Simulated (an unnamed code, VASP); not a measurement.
# WS2 in two plane-wave programs

One calculation is typed for both programs; each brings its own data sets. How far apart do they land? Of the first pair: The structure shown is the start of the unnamed-code relaxation below; VASP solves that cell, so the two are compared at the walk's first step.

Main program and level: unnamed code; plane waves, with VASP 6.6.1 beside it; PBEsol.

## Step 1: Set-up

It takes space group P-6m2 (No. 187, hexagonal). Conventional cell: a = 3.130 Å, b = 3.130 Å, c = 16.869 Å, α = 90.00°, β = 90.00°, γ = 120.00°. Nearest to W lie 6 S at 2.39 Å. S has 3 W at 2.39 Å nearest. Farther neighbours and most contacts between anions are not listed.

## Step 2: unnamed code: relaxation, PBEsol

The unnamed code runs on its PAW soft_1 files.

The two programs are compared at the cell with which this relaxation starts, whose forces are those of its first step.

File input.yaml:

```yaml
crystal:
  lattice:
    - [3.1299666603, 0.0, 0.0]
    - [-1.5649833301, 2.7106306408, 0.0]
    - [0.0, 0.0, 16.8692376406]
  atoms:
    - { symbol: W, position: [0.0, 0.0, 0.0] }
    - { symbol: S, position: [0.3333333333, 0.6666666667, 0.9075830683] }
    - { symbol: S, position: [0.3333333333, 0.6666666667, 0.0924169317] }
kpoints:
  mp_grid: { grid: [12, 12, 2] }
hamiltonian:
  xc: pbesol
  pseudopotentials: { kind: paw, paw: { folder: soft_1 }, xc_functional: pbe }
scf:
  occupations: { method: fixed }
output:
  forces: true
  stress: true
  eigenvalues: true
relax:
  adjacent_minimum: "off"
  f_tol: 0.001
  max_steps: 60
  cell: { stress_tol: 0.01, fix: [volume] }
```

Launch:

```console
dft run input.yaml --threads 4 --pin off --max-ram 10240MiB --backend cpu --events-out ev --progress --plain --runs-dir out
```

Numbers of over 12 decimals in the logs are rounded to 6 here.

Log:

```text
Engine: dft, aarch64-unknown-linux-gnu
Pseudopotentials: kind: paw
Pseudopotential: W, paw, valence charge 14, recommended cutoff 420 eV (normal), soft_1/W.paw
Pseudopotential: S, paw, valence charge 6, recommended cutoff 420 eV (normal), soft_1/S.paw
Functional definition: PBEsol
  exchange = pbesol_x
  correlation = pbesol_c
Crystal: 3 atoms, lattice volume = 143.122 Å³
Basis set: ecut = 420 eV, 2793 PW (Γ), exchange–correlation on 48×48×240 points (8 copies of the dense FFT grid, shifted against one another)
Bands: 17, of which v1, the nominal top of the filled ones, is band 13 counted from 1 (12 counted from 0)
Symmetry: 12 space group operations
Space group: P-6m2 (ITA 187), of the structure as read, at distance tolerance 5.2e-5 Å
k-points: 38 of 288 (time reversal used)
Non-local potential: W, projectors of the file, l = 0: 3, l = 1: 2, l = 2: 2, l = 3: 1
Non-local potential: S, projectors of the file, l = 0: 2, l = 1: 2, l = 2: 1
PAW form: soft (Blöchl's): semilocal exchange-correlation on the pseudo side does not see the compensation charge
PAW frozen core: W, regenerated for the run's functional, and the local potential with it (the file was generated under x = pbe(κ = 0.804, μ = 0.219515), c = pbe(β = 0.066725))
PAW frozen core: S, regenerated for the run's functional, and the local potential with it (the file was generated under x = pbe(κ = 0.804, μ = 0.219515), c = pbe(β = 0.066725))
PAW one-centre angular grid: W, 590 points (default); XC on 64 Gauss nodes
PAW one-centre angular grid: S, 110 points (default); XC on 64 Gauss nodes
Initial density: superposition of atomic densities (neutral atoms: chi_scale 0, normalization atom)
Initial wavefunctions: pseudopotential atomic-orbital guess
Functional: x = pbesol(κ = 0.804, μ = 0.123457), c = pbesol(β = 0.046)
SCF iter   1: F=—  HF=-12030.509248 eV  |F-HF|=—  |Δ(HF+E_count)|=         —  Δρ=2.76e-2  dr2=1.30e0  ethr=3.10e-3  ⟨swp⟩=5.6  Hψ=3849  notcnv=0  defer=56
preconditioner: auto → none  [insulator: Δε(μ)=1.889 eV  Ē_g=9.222 eV  n_scr=10 (ndim 8)  ℏωp=13.2 eV  f_vac=0.598  ε∞_Penn≈3.0]
SCF iter   2: F=—  HF=-12030.091970 eV  |F-HF|=—  |Δ(HF+E_count)|=   4.17e-1  Δρ=1.07e-2  dr2=1.08e-1  ethr=3.10e-3  ⟨swp⟩=3.7  Hψ=1819  notcnv=0  defer=60
SCF iter   3: F=—  HF=-12030.077568 eV  |F-HF|=—  |Δ(HF+E_count)|=   1.44e-2  Δρ=5.60e-3  dr2=7.93e-2  ethr=4.14e-4  ⟨swp⟩=3.1  Hψ=1066  notcnv=0  defer=76
SCF iter   4: F=—  HF=-12030.081552 eV  |F-HF|=—  |Δ(HF+E_count)|=   3.98e-3  Δρ=5.09e-3  dr2=1.11e-1  ethr=3.05e-4  ⟨swp⟩=3.4  Hψ=1212  notcnv=0  defer=74
SCF iter   5: F=—  HF=-12030.065071 eV  |F-HF|=—  |Δ(HF+E_count)|=   1.65e-2  Δρ=1.55e-3  dr2=9.98e-3  ethr=3.05e-4  ⟨swp⟩=2.1  Hψ=987  notcnv=0  defer=76
SCF iter   6: F=—  HF=-12030.063585 eV  |F-HF|=—  |Δ(HF+E_count)|=   1.49e-3  Δρ=1.93e-4  dr2=5.74e-5  ethr=3.84e-5  ⟨swp⟩=3.0  Hψ=1025  notcnv=0  defer=76
SCF iter   7: F=—  HF=-12030.063520 eV  |F-HF|=—  |Δ(HF+E_count)|=   6.54e-5  Δρ=4.62e-5  dr2=6.29e-6  ethr=2.21e-7  ⟨swp⟩=3.2  Hψ=1319  notcnv=0  defer=76
iter 8 did not close the SCF: its close was put off until two iterations running show no level that it waits for move by more than its bar (scf_convergence_deferred on its scf_iter line)
SCF iter   8: F=-12030.063519 eV  HF=-12030.063519 eV  |F-HF|=3.79e-8  |Δ(HF+E_count)|=   8.39e-7  Δρ=6.98e-6  dr2=6.26e-8  ethr=3.85e-10  ⟨swp⟩=11.6  Hψ=5509  notcnv=0
iter 9 did not close the SCF: its close was put off until two iterations running show no level that it waits for move by more than its bar (scf_convergence_deferred on its scf_iter line)
SCF iter   9: F=-12030.063519 eV  HF=-12030.063519 eV  |F-HF|=7.53e-10  |Δ(HF+E_count)|=   4.61e-9  Δρ=1.25e-6  dr2=1.60e-9  ethr=2.41e-10  ⟨swp⟩=3.6  Hψ=2559  notcnv=0
SCF iter  10: F=-12030.063519 eV  HF=-12030.063519 eV  |F-HF|=1.27e-11  |Δ(HF+E_count)|=  5.82e-11  Δρ=2.83e-7  dr2=3.89e-11  ethr=6.15e-12  ⟨swp⟩=2.0  Hψ=2021  notcnv=0
SCF 1 converged in 10 iterations: F = -12030.063519 eV  dr2 = 3.89e-11
  greatest PAW one-centre occupation: 0.999 electrons in one spin orbital (limit 2), on the W atom at site 0 (counted from 0), in its partial waves of l = 0
relax step   1: F+E_penalty+E_count = -12030.06351907 eV  Δ(F+E_penalty+E_count) = +0.000e0 eV  max|allowed force component| = 2.864e-1 eV/Å  Δτ_max = 0.0000 Å  P = +0.961 GPa  Ω = 143.122 Å³  fix = [volume]  reactions: volume +0.961 GPa  (10 SCF iters, dr2 threshold 1.00e-7 eV, accepted)
[...]
relax step   2: F+E_penalty+E_count = -12030.06929370 eV  Δ(F+E_penalty+E_count) = -5.775e-3 eV  max|allowed force component| = 9.109e-2 eV/Å  Δτ_max = 0.0250 Å  P = -0.061 GPa  Ω = 143.122 Å³  energy of the carried Pulay correction = +5.766e-18 eV  fix = [volume]  reactions: volume -0.061 GPa  (6 SCF iters, dr2 threshold 3.00e-7 eV, accepted)
[...]
relax step   3: F+E_penalty+E_count = -12030.06997132 eV  Δ(F+E_penalty+E_count) = -6.776e-4 eV  max|allowed force component| = 1.736e-3 eV/Å  Δτ_max = 0.0009 Å  P = -0.008 GPa  Ω = 143.122 Å³  energy of the carried Pulay correction = +5.766e-18 eV  fix = [volume]  reactions: volume -0.008 GPa  (6 SCF iters, dr2 threshold 3.00e-7 eV, accepted)
[...]
relax step   4: F+E_penalty+E_count = -12030.06997482 eV  Δ(F+E_penalty+E_count) = -3.502e-6 eV  max|allowed force component| = 1.483e-4 eV/Å  Δτ_max = 0.0003 Å  P = +0.001 GPa  Ω = 143.122 Å³  energy of the carried Pulay correction = +1.153e-17 eV  fix = [volume]  reactions: volume +0.001 GPa  (5 SCF iters, dr2 threshold 6.59e-10 eV, accepted)
[...]
relax step   5: F+E_penalty+E_count = -12030.06997995 eV  Δ(F+E_penalty+E_count) = -5.132e-6 eV  max|allowed force component| = 1.636e-4 eV/Å  Δτ_max = 0.0000 Å  P = +0.001 GPa  Ω = 143.122 Å³  fix = [volume]  reactions: volume +0.001 GPa  stress off target by 1.52e-3 GPa on what of the cell is left free  SCF on the basis re-selected at this cell (its energy is not comparable with the rows above)  (6 SCF iters)
basis re-selected at this cell: Δ(F+E_penalty+E_count) = -5.132e-6 eV, ΔP = -0.000 GPa vs the last step (what re-selecting the basis moved, of the pressure what is left beyond the Pulay correction that the steps carried, after the strain that the cell walked since its last selection, with what the two solves' SCF thresholds leave and, on support functions, any second-order correction that the steps lacked; it is no m [...]
SCF converged after 6 iterations
Free energy (F): -12030.069980 eV
Harris-Foulkes:  -12030.069980 eV  (|F-HF|=1.09e-11)
Internal energy: -12030.069980 eV  (E = F + TS)
E sigma→0 (E₀):  -12030.069980 eV
Fermi energy:    0.459094 eV
--- Per-component energies (eV) ---
  E_band       = -462.086144
  E_kinetic    = 634.948009
  E_local      = -12312.881033  (includes V_loc(G=0)·N_el)
  E_nonlocal   = 46.826089
  E_hartree    = 5874.956397
  E_xc         = -442.734785
  E_vxc        = -397.338565  (∫ρ·V_xc dr)
  E_paw        = -9635.712614  (= ΣΔE_a)
  E_vpaw       = -183.553566  (= ΣTr[D̂ρ^β])
  E_aug_tail   = 0.000155  (compensation charges beyond the density's cutoff)
  E_ewald      = 3804.182045
  E_core_change = 0.345757  (= ΣΔE_core)
  E_smearing   = -0.000000  (= −TS)
  E_closure    = 0.000000  (closes the sum)
  Σ components = -12030.069980   (vs F -12030.069980, Δ=0.00e0)
--- Forces (eV/Å), atoms counted from 1 ---
  atom   1  W      0.00000000    -0.00000000     0.00000000
  atom   2  S      0.00000000     0.00000000     0.00016361
  atom   3  S      0.00000000     0.00000000    -0.00016361
  max |Σ_I F_I| component: 5.55e-17 eV/Å
--- Stress (GPa, compression-positive) ---
        0.001686       0.000000       0.000000
       -0.000000       0.001686       0.000000
        0.000000       0.000000      -0.000599
  P = ⅓ Tr σ = 0.0009 GPa (0.009 kbar)
--- Band table (eV; the first three rows and the last of 38) ---
  k-point 0: bands = [... 9 lower, -1.7233, -1.1108, -1.1108, 0.3334, 3.4496, 3.4496, 3.6268, 3.6268]
  k-point 1: bands = [... 9 lower, -1.7234, -1.1108, -1.1108, 0.3335, 3.4496, 3.4496, 3.6268, 3.6268]
  k-point 2: bands = [... 9 lower, -2.1169, -1.3002, -0.9263, 0.2845, 3.3138, 3.3386, 3.5161, 3.6735]
  k-point 37: bands = [... 9 lower, -3.4398, -2.8496, -1.9414, 0.4591, 2.3964, 3.7641, 4.6263, 6.2285]
--- Relaxed structure (4 steps of the walk, 4 accepted, 1 SCFs on fresh bases) ---
  F+E_penalty+E_count = -12030.06997995 eV   max|allowed force component| = 1.636e-4 eV/Å   (the final SCF, on the basis selected at the relaxed cell)
  cell:  # Å, volume = 143.1217 Å³
    - [3.145791, -2.9013549464289943e-11, 0.0]
    - [-1.572895, 2.724335, 0.0]
    - [0.0, 0.0, 16.699950]
  atoms:
    - { symbol: W, position: [0.0, -2.8783559898885975e-17, 0] }
    - { symbol: S, position: [0.333333, 0.666667, 0.906174] }
    - { symbol: S, position: [0.333333, 0.666667, 0.093826] }
```

It took 13 s on 4 threads of Arm Neoverse V1, shared host; peak memory 0.45 GiB.

## Step 3: VASP: single point, PBEsol, start cell, pair 1

The same cell, functional and mesh now go to VASP, with its own data sets.

Lines of VASP's logs that name or quote its potential files are left out.

File INCAR:

```
SYSTEM = WS2
PREC = Accurate
ENCUT = 520
EDIFF = 1E-06
NELM = 120
ISMEAR = 0
SIGMA = 0.01
LREAL = .FALSE.
ALGO = Normal
GGA = PS
NBANDS = 15
LASPH = .TRUE.
LORBIT = 11
LWAVE = .FALSE.
LCHARG = .FALSE.
ISIF = 2
GGA_COMPAT = .FALSE.
EFERMI = MIDGAP
KPAR = 2
```

File POSCAR:

```
WS2
1.0
    3.1299670000      0.0000000000      0.0000000000
   -1.5649830000      2.7106310000      0.0000000000
    0.0000000000      0.0000000000     16.8692380000
W S
1 2
Direct
    0.0000000000      0.0000000000      0.0000000000
    0.3333333333      0.6666666667      0.9075830514
    0.3333333333      0.6666666667      0.0924169486
```

File KPOINTS:

```
Automatic mesh
0
Gamma
12 12 2
0 0 0
```

PAW data sets: W and S (PBE family, release 64).

Launch:

```console
mpirun -np 2 vasp_std
```

Log:

```text
[banner, memory and clock lines left out]
running    2 mpi-ranks, on    1 nodes
 distrk:  each k-point on    1 cores,    2 groups
 distr:  one band on    1 cores,    1 groups

 POSCAR found type information on POSCAR W S
 POSCAR found :  2 types and       3 ions
|                                                                             |
|               ----> ADVICE to this user running VASP <----                  |
|                                                                             |
|     You enforced a specific xc type in the INCAR file but a different       |
|     [... a line on the potential file left out ...]
|     I HOPE YOU KNOW WHAT YOU ARE DOING!                                     |
|                                                                             |

 LDA part: xc-table for (Slater+PW92), standard interpolation
 POSCAR, INCAR and KPOINTS ok, starting setup
 FFT: planning ... GRIDC
 FFT: planning ... GRID_SOFT
 FFT: planning ... GRID
 WAVECAR not read
 entering main loop
       N       E                     dE             d eps       ncg     rms          rms(c)
DAV:   1     0.115824435634E+03    0.11582E+03   -0.66514E+03  1140   0.918E+02
DAV:   2    -0.144781249790E+02   -0.13030E+03   -0.12085E+03  1703   0.199E+02
DAV:   3    -0.263927829663E+02   -0.11915E+02   -0.11768E+02  1658   0.650E+01
DAV:   4    -0.266166427734E+02   -0.22386E+00   -0.22341E+00  1442   0.105E+01
DAV:   5    -0.266232780047E+02   -0.66352E-02   -0.66344E-02  1694   0.170E+00    0.301E+01
DAV:   6    -0.255231412694E+02    0.11001E+01   -0.27674E+00  1717   0.120E+01    0.133E+01
DAV:   7    -0.253679986979E+02    0.15514E+00   -0.97139E-01  1427   0.766E+00    0.598E+00
DAV:   8    -0.253075101429E+02    0.60489E-01   -0.14195E-01  1518   0.327E+00    0.972E-01
DAV:   9    -0.253056692712E+02    0.18409E-02   -0.24470E-02  1595   0.109E+00    0.495E-01
DAV:  10    -0.253039852537E+02    0.16840E-02   -0.81959E-03  1511   0.628E-01    0.202E-01
DAV:  11    -0.253039472301E+02    0.38024E-04   -0.65244E-04  1504   0.206E-01    0.651E-02
DAV:  12    -0.253037576330E+02    0.18960E-03   -0.25844E-04  1497   0.103E-01    0.472E-02
DAV:  13    -0.253037061750E+02    0.51458E-04   -0.76573E-05  1504   0.473E-02    0.217E-02
DAV:  14    -0.253038281232E+02   -0.12195E-03   -0.39807E-05  1294   0.312E-02    0.371E-02
DAV:  15    -0.253038358847E+02   -0.77615E-05   -0.65958E-06  1511   0.153E-02    0.732E-03
DAV:  16    -0.253038664107E+02   -0.30526E-04   -0.13565E-05  1469   0.139E-02    0.824E-03
DAV:  17    -0.253038845897E+02   -0.18179E-04   -0.74864E-07  1324   0.523E-03    0.356E-03
DAV:  18    -0.253039356005E+02   -0.51011E-04   -0.43248E-06  1276   0.636E-03    0.142E-03
DAV:  19    -0.253039420522E+02   -0.64518E-05   -0.20190E-07  1186   0.172E-03    0.749E-04
DAV:  20    -0.253039495209E+02   -0.74687E-05   -0.71467E-07  1058   0.241E-03    0.682E-04
DAV:  21    -0.253039501226E+02   -0.60163E-06   -0.36537E-08  1214   0.982E-04
   1 F= -.25303950E+02 E0= -.25303950E+02  d E =0.000000E+00
```

Hardware: 2 MPI ranks of Intel Xeon Platinum 8259CL at 2.50GHz (Skylake/Cascade Lake), shared host.

Parts of OUTCAR (step 3):

```text
ion  position               nearest neighbor table
   1  0.000  0.000  0.000-   2 2.39   3 2.39   2 2.39   3 2.39   2 2.39   3 2.39
   2  0.333  0.667  0.908-   1 2.39   1 2.39   1 2.39
   3  0.333  0.667  0.092-   1 2.39   1 2.39   1 2.39

  LATTYP: Found a hexagonal cell.
 ALAT       =     3.1299670000
 C/A-ratio  =     5.3895897305

 Subroutine GETGRP returns: Found 12 space group operations
 (whereof 12 operations were pure point group operations)

The static configuration has the point symmetry D_3h.

 Found     38 irreducible k-points:

   k-points           NKPTS =     38   k-points in BZ     NKDIM =     38   number of bands    NBANDS=     15

   dimension x,y,z NGX =    24 NGY =   24 NGZ =  126
   dimension x,y,z NGXF=    48 NGYF=   48 NGZF=  252

   ENCUT  =  520.0 eV  38.22 Ry    6.18 a.u.   5.82  5.82 31.37*2*pi/ulx,y,z

   NELECT =      18.0000    total number of electrons

 k-points in reciprocal lattice and weights: Automatic mesh
   0.00000000  0.00000000  0.00000000       0.003
   0.08333333 -0.00000000  0.00000000       0.021
   0.16666667 -0.00000000  0.00000000       0.021
   0.25000000 -0.00000000  0.00000000       0.021
   0.33333333  0.00000000  0.00000000       0.021
   0.41666667 -0.00000000  0.00000000       0.021
   0.50000000 -0.00000000  0.00000000       0.010
   0.08333333  0.08333333  0.00000000       0.021
   0.16666667  0.08333333  0.00000000       0.042
[...]
0.33333333  0.25000000  0.50000000       0.042
   0.33333333  0.33333333  0.50000000       0.007

 average (electrostatic) potential at core
       1 -46.7109       2 -92.9138       3 -92.9138

 E-fermi :  -0.5045

 k-point     1 :       0.0000    0.0000    0.0000
  band No.  band energies     occupation
    ...
      5      -4.3871      2.00000
      6      -3.6922      2.00000
      7      -3.0649      2.00000
      8      -3.0649      2.00000
      9      -1.6417      2.00000
     10       1.5604      0.00000
     11       1.5604      0.00000
     12       1.7524      0.00000
     13       1.7524      0.00000
     14       3.6491      0.00000
    ...

 k-point     2 :       0.0833   -0.0000    0.0000
  band No.  band energies     occupation
    ...
      5      -4.2641      2.00000
      6      -4.0924      2.00000
      7      -3.2585      2.00000
      8      -2.8773      2.00000
      9      -1.6893      2.00000
     10       1.4278      0.00000
     11       1.4470      0.00000
     12       1.6374      0.00000
     13       1.7881      0.00000
     14       3.8856      0.00000
    ...

 k-point     3 :       0.1667   -0.0000    0.0000
  band No.  band energies     occupation
    ...
      5      -4.7676      2.00000
      6      -3.9246      2.00000
      7      -3.7074      2.00000
      8      -2.8807      2.00000
      9      -1.9338      2.00000
     10       0.9469      0.00000
     11       1.3892      0.00000
     12       1.4515      0.00000
     13       2.3057      0.00000
     14       4.3411      0.00000
    ...

  Total        0.7035393      0.7035393      0.8295401      0.0000001      0.0000000      0.0000000
  in kB        7.8757749      7.8757753      9.2862924      0.0000015      0.0000000      0.0000000
  external PRESSURE =       8.3459475 kB  Pullay stress =       0.0000000 kB

  energy-cutoff  :      520.00
  volume of cell :      143.12
      direct lattice vectors                 reciprocal lattice vectors
     3.129967000  0.000000000  0.000000000     0.319492186  0.184458836  0.000000000
    -1.564983000  2.710631000  0.000000000     0.000000000  0.368917791  0.000000000
     0.000000000  0.000000000 16.869238000     0.000000000  0.000000000  0.059279500

 POSITION                                       TOTAL-FORCE (eV/Angst)
 -----------------------------------------------------------------------------------
      0.00000      0.00000      0.00000        -0.000000      0.000000      0.000000
      0.00000      1.80709     15.31023         0.000000     -0.000000     -0.274210
      0.00000      1.80709      1.55900         0.000000     -0.000000      0.274210
 -----------------------------------------------------------------------------------
    total drift:                                0.000002     -0.000000     -0.000000

  FREE ENERGIE OF THE ION-ELECTRON SYSTEM (eV)
  ---------------------------------------------------
  free  energy   TOTEN  =       -25.3039501226 eV

  energy  without entropy=      -25.3039501226  energy(sigma->0) =      -25.30395012

 total charge
# of ion       s       p       d       tot
------------------------------------------
    1        0.577   0.749   4.356   5.682
    2        1.353   2.358   0.000   3.711
    3        1.353   2.358   0.000   3.711
--------------------------------------------------
tot          3.282   5.465   4.356  13.103

[... 3 further parts left out ...]
```

This run has no spin polarisation, so a moment on W, if there is one, isn't seen. The PAW data sets were made with PBE, which is usual practice but a small mismatch for other functionals. The data set W keeps the semicore shell frozen, which is cheaper and a little less accurate.

## Step 4: Side by side

Known differences besides the potentials themselves: fixed occupations in the unnamed code, narrow Gaussian smearing in VASP; the data sets hold 26 valence electrons in the unnamed code (on its PAW soft_1 files) and 18 in VASP; the cutoff is 420 eV in the unnamed code and 520 eV in VASP; the unnamed code makes its cores anew for this functional, VASP keeps those of its PBE data sets. Total energies have different zeros and are not compared.

Forces (eV/Å; atoms numbered as in POSCAR):

```csv
atom,"unnamed code x, y, z","VASP x, y, z"
W1,"0.000, 0.000, 0.000","0.000, 0.000, 0.000"
S2,"0.000, 0.000, -0.286","0.000, 0.000, -0.274"
S3,"0.000, 0.000, 0.286","0.000, 0.000, 0.274"
```

The forces differ by 5.8 meV/Å r.m.s., which is 4.5 % of the r.m.s. force of 0.129 eV/Å (both taken over all components).

(Continued in part 2 of 2.)

[Lines on the potential files, build, host, timing and source positions are cut from VASP's logs without a mark.]

[Logs are printed without paths, hosts, clocks, repeated set-up lines and the standing remarks that a program may print on its own settings, such as how far it seeks lower states.]

[Hosts, paths, dates, database ids (printed as entryN), source tags and the programs' standing remarks are cut or masked in the printed files.]

[VASP runs that did not converge can be left out without a line of their own.]
